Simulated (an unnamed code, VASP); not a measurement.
# Cross-check of Nb2CuS4 between VASP and the unnamed code, part 2 of 3

One calculation is typed for both programs; each brings its own data sets. How far apart do they land? Of the first pair: The structure shown is the end of the VASP relaxation below. Valence electrons are named where the data sets of a main pair hold unlike numbers.

VASP 6.6.1 and the unnamed code.

So far: Starting point; VASP: relaxation, PBEsol.

## 3. The unnamed code: single point, PBEsol

Level of this step: the unnamed code beside VASP: Kohn-Sham DFT, plane waves, PBEsol (unnamed code).

The unnamed code runs on its default PAW (the set named soft_2) files.

The same cell, functional, mesh and smearing now go to the unnamed code, which takes its cutoff from its data sets.

File input.yaml:

```yaml
crystal:
  lattice:
    - [3.39287705, 0.0, 0.0]
    - [-1.69643853, 2.93831772, 0.0]
    - [0.0, 0.0, 24.64093464]
  atoms:
    - { symbol: S, position: [0.0, 0.0, 0.69372916], spin: 0.6 }
    - { symbol: S, position: [0.0, 0.0, 0.56769764], spin: 0.6 }
    - { symbol: S, position: [0.33333333, 0.66666667, 0.42983147], spin: 0.6 }
    - { symbol: S, position: [0.33333333, 0.66666667, 0.30634684], spin: 0.6 }
    - { symbol: Nb, position: [0.33333333, 0.66666667, 0.63229615], spin: 0.6 }
    - { symbol: Nb, position: [0.0, 0.0, 0.36717225], spin: 0.6 }
    - { symbol: Cu, position: [0.33333333, 0.66666667, 0.51817896], spin: 0.6 }
hamiltonian:
  xc: pbesol
  pseudopotentials: { kind: paw }
magnetization:
  spin_polarized: true
kpoints:
  mp_grid: { grid: [9, 9, 1] }
scf:
  occupations: { method: gaussian, width: 0.05 }
  n_extra_bands: 9
efield:
  axis: 3
  dipole_correction: true
  ramp_width: 0.04
output:
  forces: true
  eigenvalues: true
  write_density: true
  write_potential: true
  elf: true
  volumetric_format: npy
```

Started as:

```bash
dft run input.yaml --threads 4 --pin off --max-ram 9216MiB --backend cpu --events-out ev --progress --plain --runs-dir out
```

Numbers of over 12 decimals in the logs are rounded to 6 here.

The log of the run:

```text
scf.n_extra_bands = 9 over 35 filled bands (N_el = 69.0): the run solves 44 bands
Engine: dft, aarch64-unknown-linux-gnu
Pseudopotentials: kind: paw
Pseudopotential: S, paw, valence charge 6, recommended cutoff 420 eV (normal), S.paw
Pseudopotential: Nb, paw, valence charge 13, recommended cutoff 420 eV (normal), Nb.paw
Pseudopotential: Cu, paw, valence charge 19, recommended cutoff 420 eV (normal), Cu.paw
Functional definition: PBEsol
  exchange = pbesol_x
  correlation = pbesol_c
Crystal: 7 atoms, lattice volume = 245.654 Å³
Basis set: ecut = 420 eV, 4787 PW (Γ), exchange–correlation on 48×48×360 points (8 copies of the dense FFT grid, shifted against one another)
Bands: 44, of which v1, the nominal top of the filled ones, is band 35 counted from 1 (34 counted from 0)
Symmetry: 6 space group operations
k-points: 12 of 81 (time reversal used)
Non-local potential: S, projectors of the file, l = 0: 2, l = 1: 2, l = 2: 2
Non-local potential: Nb, projectors of the file, l = 0: 3, l = 1: 2, l = 2: 2, l = 3: 1
Non-local potential: Cu, projectors of the file, l = 0: 3, l = 1: 2, l = 2: 3, l = 3: 1
PAW form: soft (Blöchl's): semilocal exchange-correlation on the pseudo side does not see the compensation charge
PAW frozen core: S, regenerated for the run's functional, and the local potential with it (the file was generated under x = pbe(κ = 0.804, μ = 0.219515), c = pbe(β = 0.066725))
PAW frozen core: Nb, regenerated for the run's functional, and the local potential with it (the file was generated under x = pbe(κ = 0.804, μ = 0.219515), c = pbe(β = 0.066725))
PAW frozen core: Cu, regenerated for the run's functional, and the local potential with it (the file was generated under x = pbe(κ = 0.804, μ = 0.219515), c = pbe(β = 0.066725))
PAW one-centre angular grid: S, 110 points (default); XC on 64 Gauss nodes
PAW one-centre angular grid: Nb, 590 points (default); XC on 64 Gauss nodes
PAW one-centre angular grid: Cu, 590 points (default); XC on 64 Gauss nodes
Initial density: superposition of atomic densities (neutral atoms: chi_scale 0, normalization atom)
Starting moments: Σ|m| = 4.2 μB on 7 of 7 sites
Initial wavefunctions: pseudopotential atomic-orbital guess
Functional: x = pbesol(κ = 0.804, μ = 0.123457), c = pbesol(β = 0.046)
SCF iter   1: F=—  HF=-19126.064640 eV  |F-HF|=—  |Δ(HF+E_count)|=         —  Δρ=6.34e-2 (↑5.95e-2 ↓6.34e-2)  dr2=4.24e1  dr2_m=4.52e-1  M=0.303 μB ∫|m|=0.326 μB  β_m=0.32  ethr=3.10e-3  p=-0.000 e·Å  D=-9.51e-8 V/Å  ΔV_dip=0.00 eV  dr2_dipole=3.17e-1  V_vac-E_F(+/−)=5.08/5.08 eV  ⟨swp⟩=11.8  Hψ=5719  notcnv=0
Mixer restart at iter 1: flushing history
efield: sawtooth ramp at fractional position 0.9800 (placed from the atoms, in the widest stretch of the axis that holds none; the zero of the levels goes with the place), width 0.0400; the density the first Hamiltonian is built on has a dipole p = -0.000 e·Å; the dipole correction subtracts the counter field D = -9.51e-8 V/Å, which shifts the + side's vacuum level by +0.00 eV against the − side's; the planar-averaged density in the ramp window peaks in size at 5.0e-6 e/Å³
preconditioner: auto → LDOS  [metal: Δε(μ)=0.029 eV  Ē_g=7.938 eV  σ=0.050 eV  W_gap=0.30  n_scr=46 (ndim 8)  ℏωp=15.9 eV  f_vac=0.482  D(μ)=4.85/eV (n_scr^D=14)]
spin=Collinear: LDOS preconditioning applied to the charge; magnetization (m = ρ↑ − ρ↓) channel mixes plain (no charge-response kernel on spin).
SCF iter   2: F=—  HF=-19125.948030 eV  |F-HF|=—  |Δ(HF+E_count)|=   1.17e-1  Δρ=4.14e-2 (↑4.12e-2 ↓4.14e-2)  dr2=2.18e1  dr2_m=2.25e-1  M=0.132 μB ∫|m|=0.165 μB  β_m=0.50  ethr=3.10e-3  p=-0.001 e·Å  D=-6.30e-4 V/Å  ΔV_dip=0.02 eV  dr2_dipole=1.38e-1  V_vac-E_F(+/−)=5.04/5.02 eV  ⟨swp⟩=3.1  Hψ=2011  notcnv=0  defer=26
density mixer auto → msr1: a metal under ldos (density of states about μ 1.00 of a free-electron gas's, 46 screened modes)
SCF iter   3: F=—  HF=-19126.664991 eV  |F-HF|=—  |Δ(HF+E_count)|=   7.17e-1  Δρ=2.28e-2 (↑2.21e-2 ↓2.28e-2)  dr2=6.45e0  dr2_m=2.55e-3  M=0.035 μB ∫|m|=0.047 μB  β_m=0.51  ethr=3.10e-3  p=-0.036 e·Å  D=-2.63e-2 V/Å  ΔV_dip=0.65 eV  dr2_dipole=5.61e-2  V_vac-E_F(+/−)=5.73/5.08 eV  ⟨swp⟩=3.0  Hψ=2199  notcnv=0  defer=28
SCF iter   4: F=—  HF=-19126.374156 eV  |F-HF|=—  |Δ(HF+E_count)|=   2.91e-1  Δρ=1.02e-2 (↑9.14e-3 ↓1.02e-2)  dr2=1.68e0  dr2_m=7.73e-3  M=-0.100 μB ∫|m|=0.103 μB  β_m=0.60  ethr=3.10e-3  p=-0.040 e·Å  D=-2.94e-2 V/Å  ΔV_dip=0.72 eV  dr2_dipole=5.90e-2  V_vac-E_F(+/−)=6.04/5.31 eV  ⟨swp⟩=2.0  Hψ=1488  notcnv=0  defer=46
SCF iter   5: F=—  HF=-19126.361384 eV  |F-HF|=—  |Δ(HF+E_count)|=   1.28e-2  Δρ=6.83e-3 (↑6.58e-3 ↓6.83e-3)  dr2=3.18e-1  dr2_m=2.95e-3  M=-0.170 μB ∫|m|=0.171 μB  β_m=0.54  ethr=2.43e-3  p=-0.015 e·Å  D=-1.09e-2 V/Å  ΔV_dip=0.27 eV  dr2_dipole=1.52e-7  V_vac-E_F(+/−)=6.00/5.73 eV  ⟨swp⟩=2.0  Hψ=1230  notcnv=0  defer=46
SCF iter   6: F=—  HF=-19126.342311 eV  |F-HF|=—  |Δ(HF+E_count)|=   1.91e-2  Δρ=1.70e-3 (↑1.70e-3 ↓1.63e-3)  dr2=3.64e-2  dr2_m=6.56e-4  M=-0.159 μB ∫|m|=0.163 μB  β_m=0.71  ethr=4.60e-4  p=-0.009 e·Å  D=-6.52e-3 V/Å  ΔV_dip=0.16 eV  dr2_dipole=4.21e-3  V_vac-E_F(+/−)=5.98/5.82 eV  ⟨swp⟩=2.0  Hψ=1691  notcnv=0  defer=57
SCF iter   7: F=—  HF=-19126.344843 eV  |F-HF|=—  |Δ(HF+E_count)|=   2.53e-3  Δρ=7.97e-4 (↑7.97e-4 ↓6.06e-4)  dr2=3.58e-3  dr2_m=4.43e-5  M=-0.154 μB ∫|m|=0.158 μB  β_m=0.73  ethr=5.27e-5  p=-0.008 e·Å  D=-5.97e-3 V/Å  ΔV_dip=0.15 eV  dr2_dipole=6.55e-5  V_vac-E_F(+/−)=6.00/5.85 eV  ⟨swp⟩=2.0  Hψ=1454  notcnv=0  defer=60
SCF iter   8: F=—  HF=-19126.344532 eV  |F-HF|=—  |Δ(HF+E_count)|=   3.11e-4  Δρ=1.07e-4 (↑1.07e-4 ↓7.99e-5)  dr2=4.73e-5  dr2_m=9.44e-6  M=-0.151 μB ∫|m|=0.154 μB  β_m=0.78  ethr=5.19e-6  p=-0.009 e·Å  D=-6.65e-3 V/Å  ΔV_dip=0.16 eV  dr2_dipole=3.45e-6  V_vac-E_F(+/−)=6.01/5.85 eV  ⟨swp⟩=2.0  Hψ=1529  notcnv=0  defer=60
SCF iter   9: F=—  HF=-19126.344576 eV  |F-HF|=—  |Δ(HF+E_count)|=   4.42e-5  Δρ=3.98e-5 (↑2.52e-5 ↓3.98e-5)  dr2=6.68e-6  dr2_m=1.54e-6  M=-0.148 μB ∫|m|=0.152 μB  β_m=0.82  ethr=6.86e-8  p=-0.009 e·Å  D=-6.54e-3 V/Å  ΔV_dip=0.16 eV  dr2_dipole=1.72e-6  V_vac-E_F(+/−)=6.00/5.84 eV  ⟨swp⟩=2.5  Hψ=2015  notcnv=0  defer=60
SCF iter  10: F=—  HF=-19126.344578 eV  |F-HF|=—  |Δ(HF+E_count)|=   2.46e-6  Δρ=1.59e-5 (↑1.59e-5 ↓1.36e-5)  dr2=1.75e-6  dr2_m=3.26e-7  M=-0.147 μB ∫|m|=0.150 μB  β_m=0.77  ethr=9.69e-9  p=-0.009 e·Å  D=-6.72e-3 V/Å  ΔV_dip=0.17 eV  dr2_dipole=5.33e-8  V_vac-E_F(+/−)=6.01/5.84 eV  ⟨swp⟩=2.5  Hψ=1822  notcnv=0  defer=60
SCF iter  11: F=—  HF=-19126.344579 eV  |F-HF|=—  |Δ(HF+E_count)|=   1.80e-7  Δρ=9.17e-6 (↑9.11e-6 ↓9.17e-6)  dr2=3.09e-7  dr2_m=1.14e-7  M=-0.146 μB ∫|m|=0.149 μB  β_m=0.80  ethr=2.54e-9  p=-0.009 e·Å  D=-6.63e-3 V/Å  ΔV_dip=0.16 eV  dr2_dipole=3.10e-9  V_vac-E_F(+/−)=6.00/5.84 eV  ⟨swp⟩=2.2  Hψ=1644  notcnv=0  defer=60
SCF iter  12: F=—  HF=-19126.344579 eV  |F-HF|=—  |Δ(HF+E_count)|=   2.49e-7  Δρ=4.23e-6 (↑4.13e-6 ↓4.23e-6)  dr2=2.38e-8  dr2_m=3.69e-8  M=-0.145 μB ∫|m|=0.149 μB  β_m=0.89  ethr=4.47e-10  p=-0.009 e·Å  D=-6.65e-3 V/Å  ΔV_dip=0.16 eV  dr2_dipole=3.38e-10  V_vac-E_F(+/−)=6.01/5.84 eV  ⟨swp⟩=2.5  Hψ=1772  notcnv=0  defer=60
SCF iter  13: F=—  HF=-19126.344579 eV  |F-HF|=—  |Δ(HF+E_count)|=   4.22e-8  Δρ=1.86e-6 (↑1.86e-6 ↓1.69e-6)  dr2=1.64e-8  dr2_m=5.08e-9  M=-0.145 μB ∫|m|=0.148 μB  β_m=0.89  ethr=3.45e-11  p=-0.009 e·Å  D=-6.64e-3 V/Å  ΔV_dip=0.16 eV  dr2_dipole=2.66e-10  V_vac-E_F(+/−)=6.00/5.84 eV  ⟨swp⟩=2.8  Hψ=1965  notcnv=0  defer=60
SCF iter  14: F=—  HF=-19126.344579 eV  |F-HF|=—  |Δ(HF+E_count)|=   6.25e-9  Δρ=1.02e-6 (↑8.30e-7 ↓1.02e-6)  dr2=6.24e-9  dr2_m=5.41e-10  M=-0.145 μB ∫|m|=0.148 μB  β_m=0.81  ethr=2.38e-11  p=-0.009 e·Å  D=-6.65e-3 V/Å  ΔV_dip=0.16 eV  dr2_dipole=3.34e-10  V_vac-E_F(+/−)=6.01/5.84 eV  ⟨swp⟩=2.0  Hψ=1709  notcnv=0  defer=60
SCF iter  15: F=-19126.344579 eV  HF=-19126.344579 eV  |F-HF|=3.97e-10  |Δ(HF+E_count)|=   2.67e-9  Δρ=1.71e-7 (↑1.71e-7 ↓1.47e-7)  dr2=6.51e-10  dr2_m=1.45e-11  M=-0.145 μB ∫|m|=0.148 μB  ethr=9.04e-12  p=-0.009 e·Å  D=-6.65e-3 V/Å  ΔV_dip=0.16 eV  dr2_dipole=1.48e-10  V_vac-E_F(+/−)=6.01/5.84 eV  ⟨swp⟩=16.8  Hψ=8072  notcnv=0
SCF 1 converged in 15 iterations: F = -19126.344579 eV  dr2 = 6.51e-10
  greatest PAW one-centre occupation: 1.000 electrons in one spin orbital (limit 2), on the Cu atom at site 6 (counted from 0), in its partial waves of l = 0
WARN: The output density's exchange-correlation potential varies sharply where the density is thin. Do not read a vacuum level from v_tot or v_xc, or from such a field of the output density. On a cell that repeats whose density bears no net charge and no dipole along the vacuum's axis use v_es (v_loc + v_h of the components); under efield.dipole_correction with no amplitude use v_es + v_field, which holds any externa [...]
SCF converged after 15 iterations
Magnetization: -0.1447 μB (34.4277 up, 34.5723 down)
Absolute magnetization: 0.1478 μB (∫|ρ↑−ρ↓|, with the PAW one-centre terms)
Spin contamination: 0.0022 ħ² per cell (⟨S²⟩ above its minimum at these occupations)
Per-site moments (μB) at R_I (Å): [(-0.000257571, 1.021193), (-0.000634867, 0.951978), (-0.00172141, 0.897998), (-0.00840081, 1.017429), (-0.00688146, 1.021193), (-0.065619, 1.017429), (-0.00206775, 0.897998)]
Free energy (F): -19126.344579 eV
Harris-Foulkes:  -19126.344579 eV  (|F-HF|=3.97e-10)
Internal energy: -19126.339437 eV  (E = F + TS)
E sigma→0 (E₀):  -19126.342008 eV
Entropy (-TS):   -0.005142 eV (-0.735 meV/atom)
Fermi energy:    2.477876 eV
Dipole field:    D = -0.006632 V/Å  (p = -0.009003 e·Å, saw-weighted, corrected)
Work function:   Φ+ = 6.0048 eV   Φ− = 5.8414 eV
Levels:          The Fermi level and band energies are counted from a zero that moves with the ramp; work functions are not
--- Per-component energies (eV) ---
  E_band       = -1286.887316
  E_kinetic    = 1517.737145
  E_local      = -68506.891697  (includes V_loc(G=0)·N_el)
  E_nonlocal   = 751.179224
  E_hartree    = 33267.373097
  E_xc         = -823.110563
  E_vxc        = -890.796284  (∫ρ·V_xc dr)
  E_paw        = -10001.789745  (= ΣΔE_a)
  E_vpaw       = -692.914713  (= ΣTr[D̂ρ^β])
  E_aug_tail   = 0.000272  (compensation charges beyond the density's cutoff)
  E_efield     = 0.000030  (sawtooth field / dipole correction)
  E_vefield    = 0.052598  (∫n·V_field dr)
  E_ewald      = 24668.331382
  E_core_change = 0.831417  (= ΣΔE_core)
  E_smearing   = -0.005142  (= −TS)
  E_closure    = 0.000000  (closes the sum)
  Σ components = -19126.344579   (vs F -19126.344579, Δ=0.00e0)
--- Forces (eV/Å), atoms counted from 1 ---
  atom   1  S     -0.00000000     0.00000000    -0.17325032
  atom   2  S     -0.00000000     0.00000000     0.09770670
  atom   3  S      0.00000000    -0.00000000    -0.13482917
  atom   4  S      0.00000000    -0.00000000     0.19376771
  atom   5  Nb    -0.00000000     0.00000000    -0.00773271
  atom   6  Nb     0.00000000    -0.00000000    -0.03613063
  atom   7  Cu     0.00000000    -0.00000000     0.06046814
  max |Σ_I F_I| component: 2.89e-7 eV/Å
--- Band table (eV; the first three rows and the last of 24) ---
  k-point 0 ↑: bands = [... 31 lower, 1.1657, 1.3189, 3.0207, 3.5906, 4.6154, 4.6154, 4.9175, 4.9175, ... 5 higher]
  k-point 1 ↑: bands = [... 31 lower, 1.0260, 1.6634, 2.9285, 3.2395, 4.4742, 4.6421, 4.7922, 5.0991, ... 5 higher]
  k-point 2 ↑: bands = [... 31 lower, 0.9096, 1.5873, 2.4254, 2.5225, 4.2945, 4.5491, 5.0348, 5.0579, ... 5 higher]
  k-point 11 ↓: bands = [... 31 lower, 0.6075, 1.0244, 2.4851, 2.8160, 4.0659, 4.1293, 4.6402, 5.7922, ... 5 higher]
```

The job ended after 16 s (4 threads of Arm Neoverse V2, shared host; peak memory 0.72 GiB).

The column dr2 measures how far the density is from self-consistency, as an energy; F and HF (Harris–Foulkes) agree once it is small.

## 4. Differences

Known differences besides the potentials themselves: the data sets hold 69 valence electrons in the unnamed code (on its default PAW (the set named soft_2) files) and 57 in VASP; the cutoff is 420 eV in the unnamed code and 300 eV in VASP (PREC = Normal); the unnamed code makes its cores anew for this functional, VASP keeps those of its PBE data sets; VASP leaves aspherical gradient terms in its spheres out (LASPH is not set), the unnamed code keeps them; site moments are counted in spheres of each program's own size. Total energies have different zeros and are not compared.

Both answers:

```tsv
quantity	unnamed code	VASP	difference
total moment (μB)	0.14	0.13	+0.01
moment on Nb6 (μB)	0.07	0.09	-0.02
```

The largest component of a force difference here is 168 meV/Å. Without spin-orbit coupling the overall direction of the spins is arbitrary; the signs of the unnamed code's moments are turned here to match VASP's. Where the cell holds vacuum, a pressure given here is an average over it and none of the material.

## 5. What the set-up changes

Further runs change the set-up of one program: the unnamed code's method, potentials or start, or VASP's data sets, cutoff or form of LDA. The table gives the unnamed code less VASP for each quantity, since a change that brings one quantity closer may part another.

```tsv
run	r.m.s. force difference (meV/Å)	total moment (μB)
as above	65	0.0098
cores kept as stored	63	0.0095
The unnamed code's larger PAW set (cutoff 1050 eV)	64	0.010
norm-conserving potentials (cutoff 1252 eV)	60	0.0063
```

Wall times of the further runs, in the table's order: the unnamed code 14 s, the unnamed code 57 s and the unnamed code 59 s, on 4 threads of Arm Neoverse V2, shared host.

## 6. The unnamed code: band structure, PBEsol

A single point takes one fixed geometry, so differences don't come from the geometry; what else differs is listed under the comparison.

File input.yaml:

```yaml
crystal:
  lattice:
    - [3.39287705, 0.0, 0.0]
    - [-1.696438525, 2.938317717, 0.0]
    - [0.0, 0.0, 24.6409346358]
  atoms:
    - { symbol: S, position: [0.0, 0.0, 0.6937291564], spin: 0.6 }
    - { symbol: S, position: [0.0, 0.0, 0.5676976384], spin: 0.6 }
    - { symbol: S, position: [0.333333333, 0.666666667, 0.4298314693], spin: 0.6 }
    - { symbol: S, position: [0.333333333, 0.666666667, 0.3063468378], spin: 0.6 }
    - { symbol: Nb, position: [0.333333333, 0.666666667, 0.6322961497], spin: 0.6 }
    - { symbol: Nb, position: [0.0, 0.0, 0.3671722469], spin: 0.6 }
    - { symbol: Cu, position: [0.333333333, 0.666666667, 0.5181789566], spin: 0.6 }
hamiltonian:
  xc: pbesol
  pseudopotentials: { kind: paw }
magnetization:
  spin_polarized: true
kpoints:
  mp_grid: { grid: [9, 9, 1] }
  band_path:
    path:
      - [0.0, 0.0, 0.0]
      - [0.03846, 0.0, 0.0]
      - [0.07692, 0.0, 0.0]
      - [0.15385, 0.0, 0.0]
      - [0.19231, 0.0, 0.0]
      - [0.26923, 0.0, 0.0]
      - [0.30769, 0.0, 0.0]
      - [0.34615, 0.0, 0.0]
      - [0.42308, 0.0, 0.0]
      - [0.46154, 0.0, 0.0]
      - [0.5, 0.0, 0.0]
      - [0.48718, 0.02564, 0.0]
      - [0.47436, 0.05128, 0.0]
      - [0.44872, 0.10256, 0.0]
      - [0.4359, 0.12821, 0.0]
      - [0.41026, 0.17949, 0.0]
      - [0.39744, 0.20513, 0.0]
      - [0.37179, 0.25641, 0.0]
      - [0.35897, 0.28205, 0.0]
      - [0.34615, 0.30769, 0.0]
      - [0.33333, 0.33333, 0.0]
      - [0.30769, 0.30769, 0.0]
      - [0.25641, 0.25641, 0.0]
      - [0.23077, 0.23077, 0.0]
      - [0.20513, 0.20513, 0.0]
      - [0.15385, 0.15385, 0.0]
      - [0.12821, 0.12821, 0.0]
      - [0.07692, 0.07692, 0.0]
      - [0.05128, 0.05128, 0.0]
      - [0.0, 0.0, 0.0]
    npoints: 1
scf:
  occupations: { method: gaussian, width: 0.05 }
  n_extra_bands: 13
efield:
  axis: 3
  dipole_correction: true
  ramp_width: 0.04
output:
  forces: true
  eigenvalues: true
```

The log of the run:

```text
[...]
Crystal: 7 atoms, lattice volume = 245.654 Å³
Basis set: ecut = 420 eV, 4787 PW (Γ), exchange–correlation on 48×48×360 points (8 copies of the dense FFT grid, shifted against one another)
Bands: 48, of which v1, the nominal top of the filled ones, is band 35 counted from 1 (34 counted from 0)
[...]
k-point 1 ↑: bands = [... 31 lower, 1.0260, 1.6634, 2.9285, 3.2395, 4.4742, 4.6421, 4.7922, 5.0991, ... 9 higher]
  k-point 2 ↑: bands = [... 31 lower, 0.9096, 1.5873, 2.4254, 2.5225, 4.2945, 4.5491, 5.0348, 5.0579, ... 9 higher]
  k-point 11 ↓: bands = [... 31 lower, 0.6075, 1.0244, 2.4851, 2.8160, 4.0659, 4.1293, 4.6402, 5.7922, ... 9 higher]
[key lines of the parts left out:]
SCF converged after 15 iterations
Magnetization: -0.1447 μB (34.4277 up, 34.5723 down)
Free energy (F): -19126.344579 eV
Fermi energy:    2.477876 eV
Dipole field:    D = -0.006632 V/Å  (p = -0.009004 e·Å, saw-weighted, corrected)
Work function:   Φ+ = 6.0048 eV   Φ− = 5.8414 eV
```

Wall time 24 s (4 threads); peak memory 0.78 GiB.

[end of part 2 of 3]

[Lines on the potential files, build, host, timing and source positions are cut from VASP's logs without a mark.]

[Logs are printed without paths, hosts, clocks, repeated set-up lines and the standing remarks that a program may print on its own settings, such as how far it seeks lower states.]

[Hosts, paths, dates, database ids (printed as entryN), source tags and the programs' standing remarks are cut or masked in the printed files.]

[VASP runs that did not converge can be left out without a line of their own.]
